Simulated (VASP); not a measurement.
# Mg2Ti (Fm-3m) in VASP: further runs

Mg2Ti is run at these levels: PBE; tasks: single point, relaxation of cell and atoms.

Everything below comes from runs of VASP 6.6.1. Logs are shortened: lines on timing, memory, paths and dates and some standing lists are left out, and cuts for length are marked.

## 1. The cell of the first run

It takes space group Fm-3m (No. 225, cubic). Conventional cell: a = 6.740 Å, b = 6.740 Å, c = 6.740 Å, α = 90.00°, β = 90.00°, γ = 90.00°. Within 3.8 Å of Mg (site symmetry -43m) lie 4 Ti at 2.92 Å and 6 Mg at 3.37 Å. Within 3.8 Å of Ti (site symmetry m-3m) lie 8 Mg at 2.92 Å.

The cell is a made-up structure, not a measured phase.

## 2. Single point, PBE

The input, INCAR:

```
SYSTEM = Mg2Ti
PREC = Accurate
ENCUT = 520
EDIFF = 1E-6
ISMEAR = 0
SIGMA = 0.1
LREAL = .False.
LASPH = .True.
NELM = 100
ALGO = Normal
ISIF = 2
LWAVE = .False.
LCHARG = .True.
GGA = PE
LELF = .True.
LVHAR = .True.
NBANDS = 15
```

The input, KPOINTS:

```
Automatic mesh
0
Gamma
  12 12 12
  0 0 0
```

The input, POSCAR:

```
Mg2Ti
1.0
    0.0000000000      3.3700921827      3.3700921827
    3.3700921827      0.0000000000      3.3700921827
    3.3700921827      3.3700921827      0.0000000000
Mg Ti
2 1
Direct
    0.7500000000      0.7500000000      0.7500000000
    0.2500000000      0.2500000000      0.2500000000
    0.0000000000      0.0000000000      0.0000000000
```

Potentials or basis: VASP PAW PBE potentials, release 64 (Mg, Ti_sv).

On the command line:

```bash
cat potpaw_PBE.64/Mg/POTCAR potpaw_PBE.64/Ti_sv/POTCAR > POTCAR
mpirun -np 1 vasp_std > vasp.out
```

OUTCAR:

```text
SYSTEM = Mg2Ti
   PREC = Accurate
   ENCUT = 520
   EDIFF = 1E-6
   ISMEAR = 0
   LREAL = .False.
   LASPH = .True.
   NELM = 100
   ISIF = 2
   GGA = PE

 ion  position               nearest neighbor table
   1  0.750  0.750  0.750-   3 2.92   3 2.92   3 2.92   3 2.92   2 3.37   2 3.37   2 3.37   2 3.37
                             2 3.37   2 3.37
   2  0.250  0.250  0.250-   3 2.92   3 2.92   3 2.92   3 2.92   1 3.37   1 3.37   1 3.37   1 3.37
                             1 3.37   1 3.37
   3  0.000  0.000  0.000-   1 2.92   1 2.92   1 2.92   2 2.92   2 2.92   2 2.92   2 2.92   1 2.92

  LATTYP: Found a face centered cubic cell.
 ALAT       =     6.7401843654

  Lattice vectors:

 A1 = (   0.0000000000,   3.3700921827,   3.3700921827)
 A2 = (   3.3700921827,   0.0000000000,   3.3700921827)
 A3 = (   3.3700921827,   3.3700921827,   0.0000000000)

Analysis of symmetry for initial positions (statically):
=====================================================================
 Subroutine PRICEL returns:
 Original cell was already a primitive cell.

 Routine SETGRP: Setting up the symmetry group for a
 face centered cubic supercell.

 Subroutine GETGRP returns: Found 48 space group operations
 (whereof 48 operations were pure point group operations)
 out of a pool of 48 trial point group operations.

The static configuration has the point symmetry O_h .

Analysis of symmetry for dynamics (positions and initial velocities):
=====================================================================
 Subroutine PRICEL returns:
 Original cell was already a primitive cell.

 Routine SETGRP: Setting up the symmetry group for a
 face centered cubic supercell.

 Subroutine GETGRP returns: Found 48 space group operations
 (whereof 48 operations were pure point group operations)
 out of a pool of 48 trial point group operations.

The dynamic configuration has the point symmetry O_h .

 Subroutine INISYM returns: Found 48 space group operations
 (whereof 48 operations are pure point group operations),
 and found     1 'primitive' translations

----------------------------------------------------------------------------------------

                                     Primitive cell

  volume of cell :      76.5518

  direct lattice vectors                    reciprocal lattice vectors
     0.000000000  3.370092183  3.370092183    -0.148363894  0.148363894  0.148363894
     3.370092183  0.000000000  3.370092183     0.148363894 -0.148363894  0.148363894
     3.370092183  3.370092183  0.000000000     0.148363894  0.148363894 -0.148363894

  length of vectors
     4.766030071  4.766030071  4.766030071     0.256973803  0.256973803  0.256973803

  position of ions in fractional coordinates (direct lattice)
     0.750000000  0.750000000  0.750000000
     0.250000000  0.250000000  0.250000000
     0.000000000  0.000000000  0.000000000

  ion indices of the primitive-cell ions
   primitive index   ion index
                 1           1
                 2           2
                 3           3

----------------------------------------------------------------------------------------

 KPOINTS: Automatic mesh

Automatic generation of k-mesh.
 Grid dimensions read from file:
 generate k-points for:   12   12   12

 Generating k-lattice:

  Cartesian coordinates                     Fractional coordinates (reciprocal lattice)
    -0.012363658  0.012363658  0.012363658     0.083333333  0.000000000  0.000000000
     0.012363658 -0.012363658  0.012363658     0.000000000  0.083333333  0.000000000
     0.012363658  0.012363658 -0.012363658     0.000000000  0.000000000  0.083333333

  Length of vectors
     0.021414484  0.021414484  0.021414484

  Shift w.r.t. Gamma in fractional coordinates (k-lattice)
     0.000000000  0.000000000  0.000000000

 Subroutine IBZKPT returns following result:
 ===========================================

 Found     72 irreducible k-points:

 Following reciprocal coordinates:
            Coordinates               Weight
  0.000000  0.000000  0.000000      1.000000
  0.083333  0.000000  0.000000      8.000000
  0.166667  0.000000  0.000000      8.000000
  0.250000  0.000000  0.000000      8.000000
  0.333333  0.000000  0.000000      8.000000
  0.416667  0.000000  0.000000      8.000000
[... 16 lines left out ...]
  0.500000  0.166667  0.000000     24.000000
 -0.416667  0.166667  0.000000     24.000000
 [... further k-points ...]
   k-points           NKPTS =     72   k-points in BZ     NKDIM =     72   number of bands    NBANDS=     15
   number of dos      NEDOS =    301   number of ions     NIONS =      3
   total plane-waves  NPLWV =  46656
   dimension x,y,z NGX =    36 NGY =   36 NGZ =   36
   dimension x,y,z NGXF=    72 NGYF=   72 NGZF=   72
   ions per type =               2   1
   NGX,Y,Z   is equivalent  to a cutoff of  12.56, 12.56, 12.56 a.u.
   NGXF,Y,Z  is equivalent  to a cutoff of  25.11, 25.11, 25.11 a.u.
 SYSTEM =  Mg2Ti
   PREC   = accura    normal or accurate (medium, high low for compatibility)
   ISTART =      0    job   : 0-new  1-cont  2-samecut
   ICHARG =      2    charge: 1-file 2-atom 10-const
   ISPIN  =      1    spin polarized calculation?
   LNONCOLLINEAR =      F non collinear calculations
   LSORBIT =      F    spin-orbit coupling
   LASPH  =      T    aspherical Exc in radial PAW
   ENCUT  =  520.0 eV  38.22 Ry    6.18 a.u.   8.86  8.86  8.86*2*pi/ulx,y,z
   NELM   =    100;   NELMIN=  2; NELMDL= -5     # of ELM steps
   EDIFF  = 0.1E-05   stopping-criterion for ELM
   LREAL  =      F    real-space projection
   EDIFFG = 0.1E-04   stopping-criterion for IOM
   NSW    =      0    number of steps for IOM
   IBRION =     -1    ionic relax: 0-MD 1-quasi-New 2-CG
   NFREE  =      0    steps in history (QN), initial steepest desc. (CG)
   ISIF   =      2    stress and relaxation
   ISYM   =      2    0-nonsym 1-usesym 2-fastsym
   POTIM  = 0.5000    time-step for ionic-motion
   TEBEG  =    0.0;   TEEND  =   0.0 temperature during run
   PSTRESS=    0.0 pullay stress
   NELECT =      16.0000    total number of electrons
   NUPDOWN=      -1.0000    fix difference up-down
   EMIN   =  10.00;   EMAX   =-10.00  energy-range for DOS
   EFERMI =   0.00;   METHOD = LEGACY
   ISMEAR =     0;   SIGMA  =   0.10  broadening in eV -4-tet -1-fermi 0-gaus
   EFERMI_NEDOS =   21; number of points for ismear=-14 and -15
   IALGO  =     38    algorithm
   IMIX   =      4    mixing-type and parameters
     AMIX     =   0.40;   BMIX     =  1.00
     AMIX_MAG =   1.60;   BMIX_MAG =  1.00
  volume/ion in A,a.u.               =      25.52       172.20
  Fermi-wavevector in a.u.,A,eV,Ry     =   0.971545  1.835954 12.842542  0.943900
  Thomas-Fermi vector in A             =   2.101771
   LORBIT       =      0    0 simple, 1 ext, 2 COOP (PROOUT), +10 PAW based schemes
   GGA     = PE    functional components
   LHFCALC =     F    Hartree Fock is set to
   AEXX    =    0.0000 exact exchange contribution
   IVDW    =     0    specifies the selected vdW correction
   LEPSILON=     F    determine dielectric tensor
   LRPA    =     F    only Hartree local field effects (RPA)
 non-spin polarized calculation
 Gauss-broadening in eV      SIGMA  =   0.10
  energy-cutoff  :      520.00
  volume of cell :       76.55
 maximum number of plane-waves:      2085
   NGX = 17   NGY = 17   NGZ = 17

 number of electron      16.0000006 magnetization

 Free energy of the ion-electron system (eV)
  ---------------------------------------------------
  ext. energy  EPLUGINS =         0.00000000
  ---------------------------------------------------
  free energy    TOTEN  =        -8.34057261 eV

  energy without entropy =       -8.32366880  energy(sigma->0) =       -8.33212070

 E-fermi :   2.5603     XC(G=0):  -8.5761

 val. band max:        2.5431841654   @ k =   0.4167   0.2500   0.0000
 cond. band min:       2.5614211884   @ k =   0.4167   0.3333   0.0000
 fundamental gap:      0.0182370230
 Fermi energy:         2.5603243500

 k-point     1 :       0.0000    0.0000    0.0000
  band No.  band energies     occupation
      1     -54.5767      2.00000
      2     -30.8500      2.00000
      3     -30.8499      2.00000
      4     -30.8499      2.00000
      5      -3.1100      2.00000
      6       2.1233      2.00000
      7       2.1233      2.00000
      8       2.1233      2.00000
      9       3.1040      0.00000
     10       3.1040      0.00000
     11       6.7449      0.00000
     12       6.7449      0.00000
     13       6.7449      0.00000
     14       7.6581      0.00000
     15       8.2386      0.00000

 k-point     2 :       0.0833    0.0000    0.0000
  band No.  band energies     occupation
      1     -54.5767      2.00000
      2     -30.8501      2.00000
      3     -30.8500      2.00000
      4     -30.8500      2.00000
      5      -3.0388      2.00000
      6       2.0451      2.00000
      7       2.1457      2.00000
      8       2.1457      2.00000
      9       3.0899      0.00000
     10       3.0899      0.00000
     11       6.0666      0.00000
     12       6.6100      0.00000
     13       6.6100      0.00000
     14       7.6034      0.00000
     15       8.4245      0.00000

 k-point     3 :       0.1667    0.0000    0.0000
  band No.  band energies     occupation
      1     -54.5767      2.00000
      2     -30.8505      2.00000
      3     -30.8500      2.00000
      4     -30.8500      2.00000
      5      -2.8267      2.00000
      6       1.8106      2.00000
      7       2.2038      2.00000
      8       2.2038      2.00000
      9       3.0635      0.00000
     10       3.0635      0.00000
     11       5.0059      0.00000
     12       6.2969      0.00000
     13       6.2969      0.00000
     14       7.6877      0.00000
     15       8.6870      0.00000

 k-point     4 :       0.2500    0.0000    0.0000
  band No.  band energies     occupation
      1     -54.5767      2.00000
      2     -30.8512      2.00000
      3     -30.8501      2.00000
      4     -30.8501      2.00000
      5      -2.4792      2.00000
      6       1.4086      2.00000
      7       2.2693      1.99996
      8       2.2693      1.99996
      9       3.0658      0.00000
     10       3.0658      0.00000
     11       4.0945      0.00000
     12       5.9098      0.00000
     13       5.9098      0.00000
     14       7.7350      0.00000
     15       8.3982      0.00000
[... 307 lines left out ...]
 k-point    22 :       0.4167    0.1667    0.0000
  band No.  band energies     occupation
      1     -54.5766      2.00000
      2     -30.8519      2.00000
      3     -30.8505      2.00000
      4     -30.8504      2.00000
      5      -1.5809      2.00000
      6       0.7463      2.00000
      7       2.1652      2.00000
      8       2.3729      1.99195
      9       2.8037      0.00058
     10       3.1981      0.00000
     11       3.3284      0.00000
     12       4.6591      0.00000
     13       4.8567      0.00000
     14       7.0052      0.00000
     15       8.7865      0.00000

 k-point    23 :       0.5000    0.1667    0.0000
  band No.  band energies     occupation
      1     -54.5766      2.00000
      2     -30.8522      2.00000
      3     -30.8507      2.00000
      4     -30.8505      2.00000
      5      -1.0037      2.00000
      6       0.1038      2.00000
      7       2.0746      2.00000
      8       2.4117      1.96446
      9       2.7255      0.01951
     10       3.2011      0.00000
     11       3.3019      0.00000
     12       4.5263      0.00000
     13       4.6524      0.00000
     14       6.9900      0.00000
     15       8.6796      0.00000

 k-point    24 :      -0.4167    0.1667    0.0000
  band No.  band energies     occupation
      1     -54.5766      2.00000
      2     -30.8522      2.00000
      3     -30.8508      2.00000
      4     -30.8504      2.00000
      5      -0.8373      2.00000
      6      -0.0756      2.00000
      7       1.9897      2.00000
      8       2.4520      1.87435
      9       2.7448      0.00907
     10       3.1581      0.00000
     11       3.3520      0.00000
     12       4.2977      0.00000
     13       4.8809      0.00000
     14       7.0469      0.00000
     15       8.5153      0.00000

 [... further k-points ...]

------------------------ aborting loop because EDIFF is reached ----------------------------------------

  FORCE on cell =-STRESS in cart. coord.  units (eV):
  Direction    XX          YY          ZZ          XY          YZ          ZX
  --------------------------------------------------------------------------------------
  -------------------------------------------------------------------------------------
  Total       -0.0188915     -0.0188915     -0.0188915      0.0000000      0.0000000      0.0000000
  in kB       -0.3953862     -0.3953862     -0.3953862      0.0000000      0.0000000      0.0000000
  external PRESSURE =      -0.3953862 kB  Pullay stress =       0.0000000 kB

 VOLUME and BASIS-vectors are now :
 -----------------------------------------------------------------------------
  energy-cutoff  :      520.00
  volume of cell :       76.55
      direct lattice vectors                 reciprocal lattice vectors
     0.000000000  3.370092183  3.370092183    -0.148363894  0.148363894  0.148363894
     3.370092183  0.000000000  3.370092183     0.148363894 -0.148363894  0.148363894
     3.370092183  3.370092183  0.000000000     0.148363894  0.148363894 -0.148363894

 POSITION                                       TOTAL-FORCE (eV/Angst)
 -----------------------------------------------------------------------------------
      5.05514      5.05514      5.05514        -0.000000     -0.000000     -0.000000
      1.68505      1.68505      1.68505         0.000000      0.000000      0.000000
      0.00000      0.00000      0.00000        -0.000000      0.000000     -0.000000
 -----------------------------------------------------------------------------------
    total drift:                               -0.000000      0.000000      0.000000

  FREE ENERGIE OF THE ION-ELECTRON SYSTEM (eV)
  ---------------------------------------------------
  free  energy   TOTEN  =        -8.3405726090 eV

  energy  without entropy=       -8.3236687999  energy(sigma->0) =       -8.33212070
```

It took 67 s on 1 thread of Intel Xeon Platinum 8259CL at 2.50GHz (Skylake/Cascade Lake), shared host; peak memory 0.26 GiB.

Results:

| Property | Result |
| --- | --- |
| Free energy | -8.3406 eV |
| Pressure | 0.0 GPa |
| Band gap on the k mesh | zero (bands 8 and 9 overlap by 0.49 eV) |

Levels at points of the mesh, in eV from the Fermi level:
```
           k point  band 5  band 6  band 7  band 8  band 9  band 10  band 11  band 12
(0.00, 0.00, 0.00)   -5.67   -0.44   -0.44   -0.44    0.54     0.54     4.18     4.18
(0.50, 0.00, 0.00)   -3.58   -2.89   -0.24   -0.24    0.46     0.74     0.74     2.52
(0.50, 0.50, 0.00)   -2.57   -2.33   -1.39    0.42    0.53     0.53     0.61     0.61
```

## 3. Relaxation of cell and atoms, PBE

This run uses another cell than the first one, of 25.30 Å³/atom.

The input, INCAR:

```
SYSTEM = Mg2Ti
  PREC = Accurate
  ENCUT = 600
  EDIFF = 1E-6
  ISMEAR = 0
  SIGMA = 0.1
  LREAL = .FALSE.
  LASPH = .TRUE.
  NELM = 100
  ALGO = Normal
  ISIF = 3
  LWAVE = .FALSE.
  LCHARG = .FALSE.
  GGA = PE
  IBRION = 2
  NSW = 100
  EDIFFG = -0.01
```

The input, KPOINTS:

```
Automatic mesh
0
G
  12 12 12
  0 0 0
```

The input, POSCAR:

```
Mg2Ti
1.0
    0.0000000000      3.3606921450      3.3606921450
    3.3606921450      0.0000000000      3.3606921450
    3.3606921450      3.3606921450      0.0000000000
Mg Ti
2 1
Direct
    0.7500000000      0.7500000000      0.7500000000
    0.2500000000      0.2500000000      0.2500000000
    0.0000000000      0.0000000000      0.0000000000
```

Potentials or basis: VASP PAW PBE potentials, release 64 (Mg, Ti_sv).

On the command line:

```bash
cat potpaw_PBE.64/Mg/POTCAR potpaw_PBE.64/Ti_sv/POTCAR > POTCAR
mpirun -np 1 vasp_std > vasp.out
```

It took 3.6 min on 1 thread of Intel Xeon Platinum 8259CL at 2.50GHz (Skylake/Cascade Lake), shared host; peak memory 0.31 GiB.

Results (log left out):

```
Free energy                           : -8.3405 eV
Relaxed volume                        : 25.48 Å³/atom
Relaxed cell                          : a = 4.763 Å, b = 4.763 Å, c = 4.763 Å, α = 60.00°, β = 60.00°, γ = 60.00°
Space group after relaxing (to 0.1 Å) : Fm-3m (No. 225)
Energy gained by relaxing             : 0.2 meV/atom
Ionic steps                           : 3
Pressure after relaxing               : 0.0 GPa
Band gap on the k mesh                : zero (bands 8 and 9 overlap by 0.49 eV)
```

Step by step:
```
step  energy change (eV)  largest force (eV/Å)  pressure (GPa)  volume (Å³)
   1              0.0000                0.0000            0.22        75.91
   2             -0.0004                0.0000            0.09        76.30
   3             -0.0005                0.0000            0.02        76.43
```

Final structure:
```cif
data_structure
_symmetry_space_group_name_H-M 'P 1'
_symmetry_Int_Tables_number 1
_cell_length_a 4.7635
_cell_length_b 4.7635
_cell_length_c 4.7635
_cell_angle_alpha 60.000
_cell_angle_beta 60.000
_cell_angle_gamma 60.000
_cell_volume 76.43
loop_
_atom_site_label
_atom_site_type_symbol
_atom_site_fract_x
_atom_site_fract_y
_atom_site_fract_z
_atom_site_occupancy
Mg1 Mg 0.75000 0.75000 0.75000 1
Mg2 Mg 0.25000 0.25000 0.25000 1
Ti1 Ti 0.00000 0.00000 0.00000 1
```

Levels at points of the mesh, in eV from the Fermi level:
| k point | band 6 | band 7 | band 8 | band 9 | band 10 | band 11 |
| --- | --- | --- | --- | --- | --- | --- |
| (0.00, 0.00, 0.00) | -0.44 | -0.44 | -0.44 | 0.54 | 0.54 | 4.19 |
| (0.50, 0.00, 0.00) | -2.89 | -0.25 | -0.25 | 0.46 | 0.74 | 0.74 |
| (0.50, 0.50, 0.00) | -2.33 | -1.39 | 0.42 | 0.53 | 0.53 | 0.61 |

(Part 1 of 2 ends here.)
